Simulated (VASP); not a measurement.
# Gap, carriers and strain in GeI2, part 2 of 11

Aim: the gap of GeI2, the masses at its band edges and their response to strain. The start is a cell from a database of measured crystal structures.

VASP 6.6.1, plane waves and PAW; the level of theory is named at each step.

So far: The starting structure; Relaxation of the atoms.

The database entry behind the starting cell has ideal inner coordinates that were not refined, so it need not match the best structure at ambient conditions.

## 3. Bands on a dense mesh

Level of this step: PBEsol; plane waves and PAW (Ge_d, I) (VASP).

A dense even mesh and a path are solved together, since either alone can miss a band edge.

Input file INCAR:

```
SYSTEM = GeI2
PREC = Accurate
ENCUT = 410
EDIFF = 1E-06
NELM = 100
ISMEAR = 0
SIGMA = 0.02
LREAL = .FALSE.
ALGO = Normal
GGA = PS
NBANDS = 27
LORBIT = 11
LWAVE = .FALSE.
LCHARG = .FALSE.
KPAR = 4
ISIF = 2
```

Input file POSCAR:

```
GeI2
1.0
    4.1300000360      0.0000000000      0.0000000000
   -2.0650000180      3.5766849490      0.0000000000
    0.0000000000      0.0000000000      6.7900000000
Ge I
1 2
Direct
    0.0000000000      0.0000000000      0.0000000000
    0.3333333330      0.6666666670      0.2583347488
    0.6666666670      0.3333333330      0.7416652512
```

Input file KPOINTS:

```
Automatic mesh
0
Gamma
12 12 6
0 0 0
```

Input file KPOINTS_OPT:

```
Line mode
24
Line-mode
Reciprocal
  0.00000000   0.00000000   0.00000000 GAMMA
  0.50000000   0.00000000   0.00000000 M

  0.50000000   0.00000000   0.00000000 M
  0.33333333   0.33333333   0.00000000 K

  0.33333333   0.33333333   0.00000000 K
  0.00000000   0.00000000   0.00000000 GAMMA

  0.00000000   0.00000000   0.00000000 GAMMA
  0.00000000   0.00000000   0.50000000 A

  0.00000000   0.00000000   0.50000000 A
  0.50000000   0.00000000   0.50000000 L

  0.50000000   0.00000000   0.50000000 L
  0.33333333   0.33333333   0.50000000 H

  0.33333333   0.33333333   0.50000000 H
  0.00000000   0.00000000   0.50000000 A

  0.50000000   0.00000000   0.50000000 L
  0.50000000   0.00000000   0.00000000 M

  0.33333333   0.33333333   0.00000000 K
  0.33333333   0.33333333   0.50000000 H
```

Potentials, in the order of the species: Ge_d and I (PBE family, release 64).

Started as:

```sh
$ mpirun -np 4 vasp_std
```

Output:

```text
[banner, memory and clock lines left out]
running    4 mpi-ranks, on    1 nodes
 distrk:  each k-point on    1 cores,    4 groups
 distr:  one band on    1 cores,    1 groups

 POSCAR found type information on POSCAR GeI
 POSCAR found :  2 types and       3 ions
 [... a notice as in an earlier step ...]

 LDA part: xc-table for (Slater+PW92), standard interpolation
 POSCAR, INCAR and KPOINTS ok, starting setup
 FFT: planning ... GRIDC
 FFT: planning ... GRID_SOFT
 FFT: planning ... GRID
 WAVECAR not read
 entering main loop
       N       E                     dE             d eps       ncg     rms          rms(c)
DAV:   1     0.201622875063E+03    0.20162E+03   -0.10631E+04  6890   0.134E+03
DAV:   2     0.203621609052E+02   -0.18126E+03   -0.16867E+03  6083   0.465E+02
DAV:   3    -0.817475428405E+01   -0.28537E+02   -0.28260E+02  6572   0.957E+01
DAV:   4    -0.942133752003E+01   -0.12466E+01   -0.12457E+01  6543   0.226E+01
DAV:   5    -0.945809681405E+01   -0.36759E-01   -0.36756E-01  6990   0.429E+00    0.528E+00
DAV:   6    -0.942378294933E+01    0.34314E-01   -0.87874E-02  7129   0.180E+00    0.345E+00
DAV:   7    -0.942367501425E+01    0.10794E-03   -0.44719E-02  6205   0.891E-01    0.252E-01
DAV:   8    -0.942271157344E+01    0.96344E-03   -0.58080E-03  6758   0.517E-01    0.209E-01
DAV:   9    -0.942281025018E+01   -0.98677E-04   -0.57803E-04  5973   0.109E-01    0.223E-02
DAV:  10    -0.942281185427E+01   -0.16041E-05   -0.27699E-05  6600   0.285E-02    0.141E-02
DAV:  11    -0.942281445428E+01   -0.26000E-05   -0.30614E-06  5980   0.989E-03    0.373E-03
DAV:  12    -0.942281484298E+01   -0.38870E-06   -0.35063E-07  4548   0.331E-03
   1 F= -.94228148E+01 E0= -.94228148E+01  d E =-.286094E-35
 Start KPOINTS_OPT (optional k-point list driver)
k-point batch [1-100\216]
       N       E                     dE             ncg
DAV:   1    -0.149009881784E+04   -0.41868E+05     6883
DAV:   2    -0.195141390203E+05   -0.18024E+05     5973
DAV:   3    -0.223671970817E+05   -0.28531E+04     6349
DAV:   4    -0.224899601755E+05   -0.12276E+03     6596
DAV:   5    -0.224935697042E+05   -0.36095E+01     6717
DAV:   6    -0.224937044592E+05   -0.13476E+00     6985
DAV:   7    -0.224937083566E+05   -0.38974E-02     7047
DAV:   8    -0.224937084309E+05   -0.74326E-04     6268
DAV:   9    -0.224937084346E+05   -0.36512E-05     4466
DAV:  10    -0.224937084352E+05   -0.61471E-06     3732
[...]
k-point batch [201-216\216]
       N       E                     dE             ncg
DAV:   1     0.590784418211E+05   -0.13545E+05     1117
DAV:   2     0.561821635649E+05   -0.28963E+04     1014
DAV:   3     0.557314155131E+05   -0.45075E+03     1057
DAV:   4     0.557117419689E+05   -0.19674E+02     1016
DAV:   5     0.557111557656E+05   -0.58620E+00     1108
DAV:   6     0.557111347329E+05   -0.21033E-01     1093
DAV:   7     0.557111338223E+05   -0.91061E-03     1175
DAV:   8     0.557111338115E+05   -0.10758E-04      978
DAV:   9     0.557111338111E+05   -0.45374E-06      647
```

Elapsed: 55 s, on 4 MPI ranks of Intel Xeon 6975P-C (Granite Rapids), shared host; peak memory 1.5 GiB; 3.6 min of CPU time.

Parts of OUTCAR (step 3):

```text
The static configuration has the point symmetry D_3d.

 Found    100 irreducible k-points:

   k-points           NKPTS =    100   k-points in BZ     NKDIM =    100   number of bands    NBANDS=     27

   NELECT =      28.0000    total number of electrons

 E-fermi :   3.9894

 k-point     1 :       0.0000    0.0000    0.0000
  band No.  band energies     occupation
    ...
     10       2.4956      2.00000
     11       2.4956      2.00000
     12       2.5254      2.00000
     13       2.6001      2.00000
     14       2.6001      2.00000
     15       5.9257      0.00000
     16       6.4034      0.00000
     17       6.4035      0.00000
     18      10.1249      0.00000
     19      10.7169      0.00000
    ...

 k-point     2 :       0.0833    0.0000    0.0000
  band No.  band energies     occupation
    ...
     10       2.1552      2.00000
     11       2.2201      2.00000
     12       2.6736      2.00000
     13       2.7590      2.00000
     14       3.2718      2.00000
     15       6.1228      0.00000
     16       6.3059      0.00000
     17       6.4700      0.00000
     18      10.2922      0.00000
     19      10.3876      0.00000
    ...

  Total        0.5785523      0.5785523      0.2722135      0.0000000     -0.0000000      0.0000000
  in kB        9.2417181      9.2417181      4.3483028      0.0000000     -0.0000000      0.0000000
  external PRESSURE =       7.6105796 kB  Pullay stress =       0.0000000 kB

 POSITION                                       TOTAL-FORCE (eV/Angst)
 -----------------------------------------------------------------------------------
      0.00000      0.00000      0.00000        -0.000000      0.000000      0.000000
     -0.00000      2.38446      1.75409        -0.000000     -0.000000     -0.000340
      2.06500      1.19223      5.03591         0.000000      0.000000      0.000340
 -----------------------------------------------------------------------------------
    total drift:                                0.000000     -0.000000     -0.000000

  FREE ENERGIE OF THE ION-ELECTRON SYSTEM (eV)
  ---------------------------------------------------
  free  energy   TOTEN  =        -9.4228148430 eV

  energy  without entropy=       -9.4228148430  energy(sigma->0) =       -9.42281484

 total charge
# of ion       s       p       d       tot
------------------------------------------
    1        1.395   0.658  10.022  12.074
    2        1.519   2.725   0.022   4.266
    3        1.519   2.725   0.022   4.266
--------------------------------------------------
tot          4.433   6.107  10.065  20.606

[... 5 parts as in an earlier step ...]

[... 7 further parts left out ...]
```

This step gave:

| Quantity | Value |
| --- | --- |
| SCF cycles | 12 |
| bands | 27 |
| irreducible k-points | 100 |
| Fermi energy | 3.989 eV |
| pressure | 0.7611 GPa |
| least gap on mesh and path | 1.798 eV |
| least direct gap on mesh and path | 1.808 eV |
| valence top at k | 0.02899, 0.02899, 0.5 |

The electronic bands at the labelled points (eV, zero at the valence-band top; v1 is the highest filled band, c1 the lowest empty one):

| point | v4 | v3 | v2 | v1 | c1 | c2 | c3 | c4 |
| --- | --- | --- | --- | --- | --- | --- | --- | --- |
| Γ | -1.33 | -1.30 | -1.23 | -1.23 | 2.10 | 2.57 | 2.57 | 6.30 |
| 0.52 of the way | -2.36 | -1.37 | -1.07 | -0.43 | 2.33 | 2.95 | 3.38 | 5.11 |
| M | -2.82 | -2.45 | -1.25 | -0.78 | 2.27 | 3.02 | 4.24 | 4.29 |
| 0.48 of the way | -3.32 | -2.34 | -2.02 | -0.79 | 3.22 | 3.24 | 4.25 | 4.97 |
| K | -3.52 | -2.45 | -2.45 | -1.09 | 3.95 | 3.95 | 4.23 | 6.31 |
| 0.48 of the way | -2.13 | -2.03 | -1.28 | -0.42 | 2.92 | 3.06 | 3.35 | 5.77 |
| Γ | -1.33 | -1.30 | -1.23 | -1.23 | 2.10 | 2.57 | 2.57 | 6.30 |
| 0.48 of the way | -1.41 | -1.13 | -1.13 | -0.43 | 1.96 | 2.48 | 2.48 | 6.26 |
| A | -1.45 | -1.06 | -1.06 | -0.01 | 1.80 | 2.38 | 2.38 | 5.95 |
| 0.48 of the way | -2.17 | -2.11 | -1.32 | -0.57 | 2.80 | 3.11 | 3.60 | 5.36 |
| L | -2.63 | -1.96 | -1.63 | -1.37 | 2.62 | 3.01 | 3.58 | 4.74 |
| 0.52 of the way | -3.22 | -1.57 | -1.50 | -0.69 | 2.72 | 2.94 | 3.42 | 5.56 |
| H | -3.86 | -1.43 | -1.43 | -0.31 | 2.67 | 2.67 | 3.40 | 7.01 |
| 0.52 of the way | -2.61 | -1.79 | -1.73 | -0.23 | 2.55 | 3.54 | 3.59 | 5.52 |
| A | -1.45 | -1.06 | -1.06 | -0.01 | 1.80 | 2.38 | 2.38 | 5.95 |
| jump to L | -2.63 | -1.96 | -1.63 | -1.37 | 2.62 | 3.01 | 3.58 | 4.74 |
| 0.48 of the way | -2.73 | -1.93 | -1.45 | -1.28 | 2.65 | 3.31 | 3.34 | 4.58 |
| M | -2.82 | -2.45 | -1.25 | -0.78 | 2.27 | 3.02 | 4.24 | 4.29 |
| jump to K | -3.52 | -2.45 | -2.45 | -1.09 | 3.95 | 3.95 | 4.23 | 6.31 |
| 0.52 of the way | -3.72 | -1.89 | -1.89 | -0.68 | 3.25 | 3.25 | 3.80 | 6.60 |
| H | -3.86 | -1.43 | -1.43 | -0.31 | 2.67 | 2.67 | 3.40 | 7.01 |

Of the projections kept (Ge, I), the largest for each band there; the rest of the weight can lie on other orbitals:

| point | v4 | v3 | v2 | v1 | c1 | c2 | c3 | c4 |
| --- | --- | --- | --- | --- | --- | --- | --- | --- |
| Γ | I 0.83 | I 0.86 | I 0.97 | I 0.97 | Ge 0.55 | Ge 0.68 | Ge 0.68 | I 0.61 |
| M | I 0.78 | I 0.87 | I 0.97 | I 0.79 | Ge 0.62 | Ge 0.61 | I 0.78 | I 0.52 |
| K | I 0.74 | I 0.96 | I 0.96 | I 0.72 | Ge 0.50 | Ge 0.50 | Ge 0.55 | I 0.87 |
| Γ | I 0.83 | I 0.86 | I 0.97 | I 0.97 | Ge 0.55 | Ge 0.68 | Ge 0.68 | I 0.61 |
| A | I 0.85 | I 0.97 | I 0.97 | I 0.70 | Ge 0.67 | Ge 0.71 | Ge 0.71 | I 0.81 |
| L | I 0.76 | I 0.87 | I 0.98 | I 0.79 | Ge 0.60 | I 0.55 | Ge 0.56 | I 0.67 |

At this level the gap is 1.80 eV.

On this path the gap is indirect, 1.80 eV, with the valence top between H and A and the conduction bottom at A. The least direct gap is 1.81 eV.

## 4. Effective masses

Masses follow from the curvature at each edge; two step lengths test the parabola and the numerical noise.

Input file INCAR:

```
SYSTEM = GeI2
PREC = Accurate
ENCUT = 410
EDIFF = 1E-08
NELM = 100
ISMEAR = 0
SIGMA = 0.02
LREAL = .FALSE.
ALGO = Normal
GGA = PS
NBANDS = 20
LORBIT = 11
LWAVE = .FALSE.
LCHARG = .FALSE.
KPAR = 4
```

POSCAR is that of step 3.

Input file KPOINTS:

```
Automatic mesh
0
Gamma
8 8 4
0 0 0
```

Input file KPOINTS_OPT:

```
points round the band edges
26
Reciprocal
  0.0289855100   0.0289855100   0.5000000000 1
  0.0000000000   0.0000000000   0.5000000000 1
  0.0237270306   0.0316147497   0.5000000000 1
  0.0342439894   0.0263562703   0.5000000000 1
  0.0289855100   0.0244315333   0.5000000000 1
  0.0289855100   0.0335394867   0.5000000000 1
  0.0289855100   0.0289855100   0.4913547035 1
  0.0289855100   0.0289855100   0.5086452965 1
  0.0092662124   0.0388451588   0.5000000000 1
  0.0487048076   0.0191258612   0.5000000000 1
  0.0289855100   0.0119080973   0.5000000000 1
  0.0289855100   0.0460629227   0.5000000000 1
  0.0289855100   0.0289855100   0.4675801381 1
  0.0289855100   0.0289855100   0.5324198619 1
 -0.0052584794   0.0026292397   0.5000000000 1
  0.0052584794  -0.0026292397   0.5000000000 1
  0.0000000000  -0.0045539767   0.5000000000 1
  0.0000000000   0.0045539767   0.5000000000 1
  0.0000000000   0.0000000000   0.4913547035 1
  0.0000000000   0.0000000000   0.5086452965 1
 -0.0197192976   0.0098596488   0.5000000000 1
  0.0197192976  -0.0098596488   0.5000000000 1
  0.0000000000  -0.0170774127   0.5000000000 1
  0.0000000000   0.0170774127   0.5000000000 1
  0.0000000000   0.0000000000   0.4675801381 1
  0.0000000000   0.0000000000   0.5324198619 1
```

Started as:

```sh
$ mpirun -np 4 vasp_std
```

Output:

```text
[... set-up lines as in an earlier step ...]
 entering main loop
       N       E                     dE             d eps       ncg     rms          rms(c)
DAV:   1     0.194718849533E+03    0.19472E+03   -0.11303E+04  1640   0.182E+03
DAV:   2     0.159869721981E+02   -0.17873E+03   -0.17047E+03  1644   0.479E+02
DAV:   3    -0.841939868861E+01   -0.24406E+02   -0.24219E+02  1656   0.116E+02
DAV:   4    -0.942424666939E+01   -0.10048E+01   -0.10040E+01  1648   0.268E+01
DAV:   5    -0.945833175385E+01   -0.34085E-01   -0.34084E-01  1956   0.511E+00    0.535E+00
DAV:   6    -0.942352842590E+01    0.34803E-01   -0.10245E-01  1748   0.245E+00    0.347E+00
DAV:   7    -0.942343397982E+01    0.94446E-04   -0.53035E-02  1624   0.119E+00    0.281E-01
DAV:   8    -0.942243523128E+01    0.99875E-03   -0.64428E-03  1648   0.686E-01    0.238E-01
DAV:   9    -0.942254794303E+01   -0.11271E-03   -0.75739E-04  1576   0.161E-01    0.262E-02
DAV:  10    -0.942254624570E+01    0.16973E-05   -0.37006E-05  1660   0.542E-02    0.140E-02
DAV:  11    -0.942254977912E+01   -0.35334E-05   -0.52119E-06  1596   0.146E-02    0.356E-03
DAV:  12    -0.942254994082E+01   -0.16170E-06   -0.29594E-07  1752   0.441E-03    0.831E-04
DAV:  13    -0.942254994310E+01   -0.22783E-08   -0.46918E-08  1604   0.184E-03
   1 F= -.94225499E+01 E0= -.94225499E+01  d E =-.151715E-17
 Start KPOINTS_OPT (optional k-point list driver)
k-point batch [1-26\26]
       N       E                     dE             ncg
DAV:   1     0.191406233180E+03   -0.65331E+04     1212
DAV:   2    -0.446211411458E+04   -0.46535E+04     1256
DAV:   3    -0.510381694760E+04   -0.64170E+03     1268
DAV:   4    -0.512947384528E+04   -0.25657E+02     1188
DAV:   5    -0.513029955630E+04   -0.82571E+00     1356
DAV:   6    -0.513032542395E+04   -0.25868E-01     1360
DAV:   7    -0.513032588770E+04   -0.46375E-03     1360
DAV:   8    -0.513032590225E+04   -0.14554E-04     1388
DAV:   9    -0.513032590246E+04   -0.21297E-06     1140
DAV:  10    -0.513032590248E+04   -0.11077E-07      812
DAV:  11    -0.513032590247E+04    0.68212E-09      744
```

It took 13 s on 4 MPI ranks; peak memory 0.93 GiB.

Parts of OUTCAR (step 4):

```text
The static configuration has the point symmetry D_3d.

 Found     35 irreducible k-points:

   NELECT =      28.0000    total number of electrons

 E-fermi :   3.9301

 k-point     1 :       0.0000    0.0000    0.0000
  band No.  band energies     occupation
    ...
     10       2.4957      2.00000
     11       2.4957      2.00000
     12       2.5256      2.00000
     13       2.6003      2.00000
     14       2.6003      2.00000
     15       5.9257      0.00000
     16       6.4034      0.00000
     17       6.4034      0.00000
     18      10.1250      0.00000
     19      10.7172      0.00000
    ...

 k-point     2 :       0.1250    0.0000    0.0000
  band No.  band energies     occupation
    ...
     10       1.8596      2.00000
     11       2.0390      2.00000
     12       2.6743      2.00000
     13       2.8051      2.00000
     14       3.5206      2.00000
     15       6.0632      0.00000
     16       6.5042      0.00000
     17       6.5419      0.00000
     18       9.9885      0.00000
     19      10.3931      0.00000
    ...

  Total        0.5755822      0.5755822      0.2667106      0.0000000     -0.0000000      0.0000000
  in kB        9.1942731      9.1942731      4.2603996      0.0000000     -0.0000000      0.0000000
  external PRESSURE =       7.5496486 kB  Pullay stress =       0.0000000 kB

 POSITION                                       TOTAL-FORCE (eV/Angst)
 -----------------------------------------------------------------------------------
      0.00000      0.00000      0.00000        -0.000000      0.000000      0.000000
     -0.00000      2.38446      1.75409        -0.000000      0.000000      0.000141
      2.06500      1.19223      5.03591         0.000000      0.000000     -0.000141
 -----------------------------------------------------------------------------------
    total drift:                                0.000000     -0.000000     -0.000000

  FREE ENERGIE OF THE ION-ELECTRON SYSTEM (eV)
  ---------------------------------------------------
  free  energy   TOTEN  =        -9.4225499431 eV

  energy  without entropy=       -9.4225499431  energy(sigma->0) =       -9.42254994

[... 9 parts as in an earlier step ...]

[... 5 further parts left out ...]
```

Numbers from this step:

```yaml
scf_cycles: 13
bands: 20
irreducible_k_points: 35
fermi_energy: 3.930 eV
pressure: 0.7550 GPa
```

Central differences; holes have negative curvature. Effective masses along the Cartesian axes:

| edge | band from the gap | direction | step (Å⁻¹) | mass (electron masses) |
| --- | --- | --- | --- | --- |
| VBM | -1 | x | 0.008 | -9.143 |
| VBM | -1 | y | 0.008 | -2.48 |
| VBM | -1 | z | 0.008 | -0.6644 |
| VBM | -1 | x | 0.03 | -8.426 |
| VBM | -1 | y | 0.03 | -2.488 |
| VBM | -1 | z | 0.03 | -0.667 |
| CBM | 1 | x | 0.008 | 0.1843 |
| CBM | 1 | y | 0.008 | 0.1843 |
| CBM | 1 | z | 0.008 | 1.007 |
| CBM | 1 | x | 0.03 | 0.1869 |
| CBM | 1 | y | 0.03 | 0.1869 |
| CBM | 1 | z | 0.03 | 1.012 |

The run ends at a pressure of 0.75 GPa, with forces up to 1.4e-4 eV/Å.

(Continued in part 3 of 11.)

[Lines on the potential files, build, host, timing and source positions are cut from VASP's logs without a mark.]

[Logs are printed without paths, hosts, clocks, repeated set-up lines and the standing remarks that a program may print on its own settings, such as how far it seeks lower states.]

[Hosts, paths, dates, database ids (printed as entryN), source tags and the programs' standing remarks are cut or masked in the printed files.]

[In band tables of VASP the shares of atoms and orbitals are scaled to a sum of 1 inside the atoms' spheres.]
